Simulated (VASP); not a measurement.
Wanted: an ASE script for a VASP 6.6.1 run.

```yaml
Task: single point
Functional: LDA
Potentials_or_basis: VASP PAW LDA potentials, release 64 (Os, Al)
Cutoff: 520 eV
k_mesh: 12 × 12 × 12
Occupations: gaussian, width 0.05 eV
Spin: no spin polarisation
Further_INCAR_settings: ALGO = Normal; EDIFF = 1.00e-06
```

The structure of Al2Os lies in Al2Os.cif:

```cif
data_Al2Os
_cell_length_a 3.15532682
_cell_length_b 3.15532682
_cell_length_c 8.30254028
_cell_angle_alpha 90.00000000
_cell_angle_beta 90.00000000
_cell_angle_gamma 90.00000000
_space_group_name_H-M_alt 'I4/mmm'
_space_group_name_Hall '-I 4 2'
_space_group_IT_number 139
loop_
_space_group_symop_operation_xyz
'x,y,z'
'-x,-y,-z'
'-y,x,z'
'y,-x,-z'
'-x,-y,z'
'x,y,-z'
'y,-x,z'
'-y,x,-z'
'x,-y,-z'
'-x,y,z'
'-y,-x,-z'
'y,x,z'
'-x,y,-z'
'x,-y,z'
'y,x,-z'
'-y,-x,z'
'x+1/2,y+1/2,z+1/2'
'-x+1/2,-y+1/2,-z+1/2'
'-y+1/2,x+1/2,z+1/2'
'y+1/2,-x+1/2,-z+1/2'
'-x+1/2,-y+1/2,z+1/2'
'x+1/2,y+1/2,-z+1/2'
'y+1/2,-x+1/2,z+1/2'
'-y+1/2,x+1/2,-z+1/2'
'x+1/2,-y+1/2,-z+1/2'
'-x+1/2,y+1/2,z+1/2'
'-y+1/2,-x+1/2,-z+1/2'
'y+1/2,x+1/2,z+1/2'
'-x+1/2,y+1/2,-z+1/2'
'x+1/2,-y+1/2,z+1/2'
'y+1/2,x+1/2,-z+1/2'
'-y+1/2,-x+1/2,z+1/2'
loop_
_atom_site_label
_atom_site_type_symbol
_atom_site_symmetry_multiplicity
_atom_site_Wyckoff_symbol
_atom_site_fract_x
_atom_site_fract_y
_atom_site_fract_z
_atom_site_occupancy
Os1 Os 2 a 0.0000000000 0.0000000000 0.0000000000 1
Al1 Al 4 e 0.5000000000 0.5000000000 0.1613318600 1
```

The cell comes from a database or a generator and needn't be the stable form of this composition.

One way to write it, as run:

run.py

```python
from ase.calculators.vasp import Vasp
from ase.dft.bandgap import bandgap
from ase.io import read

atoms = read('Al2Os.cif', primitive_cell=True, subtrans_included=False)
calc = Vasp(
    directory='calc',
    xc='lda',
    pp='LDA',
    setups='recommended',
    prec='Accurate',
    encut=520,
    ediff=1e-06,
    ismear=0,
    sigma=0.05,
    lreal=False,
    lasph=True,
    nelm=100,
    algo='Normal',
    isif=2,
    lwave=False,
    lcharg=False,
    kpts=[12, 12, 12],
    gamma=True,
)
atoms.calc = calc

print('energy (eV):', atoms.get_potential_energy())
print('free energy (eV):', atoms.get_potential_energy(force_consistent=True))
print('forces (eV/A):')
print(atoms.get_forces())
print('stress (eV/A^3, Voigt):', atoms.get_stress())
print('Fermi level (eV):', calc.get_fermi_level())
gap, top, bottom = bandgap(calc)
print('band gap (eV):', gap, 'from (spin, k, band)', top, 'to', bottom)
```

Potentials or basis: VASP PAW LDA potentials, release 64 (Os, Al).

The run is started by

```console
$ python run.py
```

Results of the run:

The pressure is -4.0 GPa. The largest force is 0.053 eV/Å and the band gap on the k mesh is 0.28 eV, indirect (least direct gap 1.16 eV).

Caveat: spin-orbit coupling is left out, which moves the levels of the heavy elements.

Wall time 2.5 min on 1 thread of AMD EPYC 7R43 64-Core Processor (Zen 3), with other jobs on the host, peak memory 0.2 GiB.
